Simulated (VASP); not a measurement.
**GdCd: single point with PBEsol**

The system is GdCd.

```
Gd Cd
1.0
     3.71345    0.01508    0.00040
     0.01508    3.74549   -0.01107
     0.00040   -0.01107    3.80390
Gd Cd
1 1
Direct
  0.52756 0.51774 0.50094
  0.01431 0.01007 0.00623
```

| Item | Value |
| --- | --- |
| Program | VASP 6.6.1 |
| Task | single point |
| Functional | PBEsol |
| Potentials or basis | VASP PAW PBE potentials, release 64 (Gd, Cd) |
| Cutoff | 520 eV |
| k mesh | 5 × 5 × 5 |
| Occupations | fermi-dirac, width 0.05 eV |
| Spin | collinear spin, ferromagnetic start |
| Starting moments | [7.0, 0.0] μB |

- Pressure: -1.8 GPa
- Largest force: 0.160 eV/Å
- Net moment: 7.69 μB per cell
- Site moments: Gd +6.98; Cd +0.03 μB
- Valence electrons inside the program's atomic spheres: Gd 15.16; Cd 10.38

Forces in eV/Å, atoms in the order of the input:
```
Gd  -0.131 -0.073  0.054
Cd   0.131  0.073 -0.054
```

Stress tensor (GPa, compression positive):
```
-1.69 -0.30 -0.04
-0.30 -1.79  0.20
-0.04  0.20 -1.97
```

Levels at points of the mesh, in eV from the Fermi level:
Spin up:
| k point | band 15 | band 16 | band 17 | band 18 | band 19 | band 20 | band 21 | band 22 | band 23 | band 24 |
| --- | --- | --- | --- | --- | --- | --- | --- | --- | --- | --- |
| (0.00, 0.00, 0.00) | -4.80 | -4.79 | -4.78 | -0.38 | -0.34 | 3.67 | 3.72 | 3.80 | 4.29 | 4.60 |
Spin down:
```csv
k point,band 8,band 9,band 10,band 11,band 12,band 13,band 14,band 15
"(0.00, 0.00, 0.00)",-8.45,-8.44,-6.50,0.41,0.41,0.41,0.42,0.43
```

Wall time 5.5 min on 1 thread of Oxide Virtual Turin-like Processor, with other jobs on the host, peak memory 0.25 GiB.

Caveat: the PAW data sets were made with another functional, which shifts forces and pressure a little; spin-orbit coupling is left out, which moves the levels of the heavy elements; without U or exact exchange the f levels are misplaced, which can shift volumes. The state reached can hang on the start; a lower one may exist.
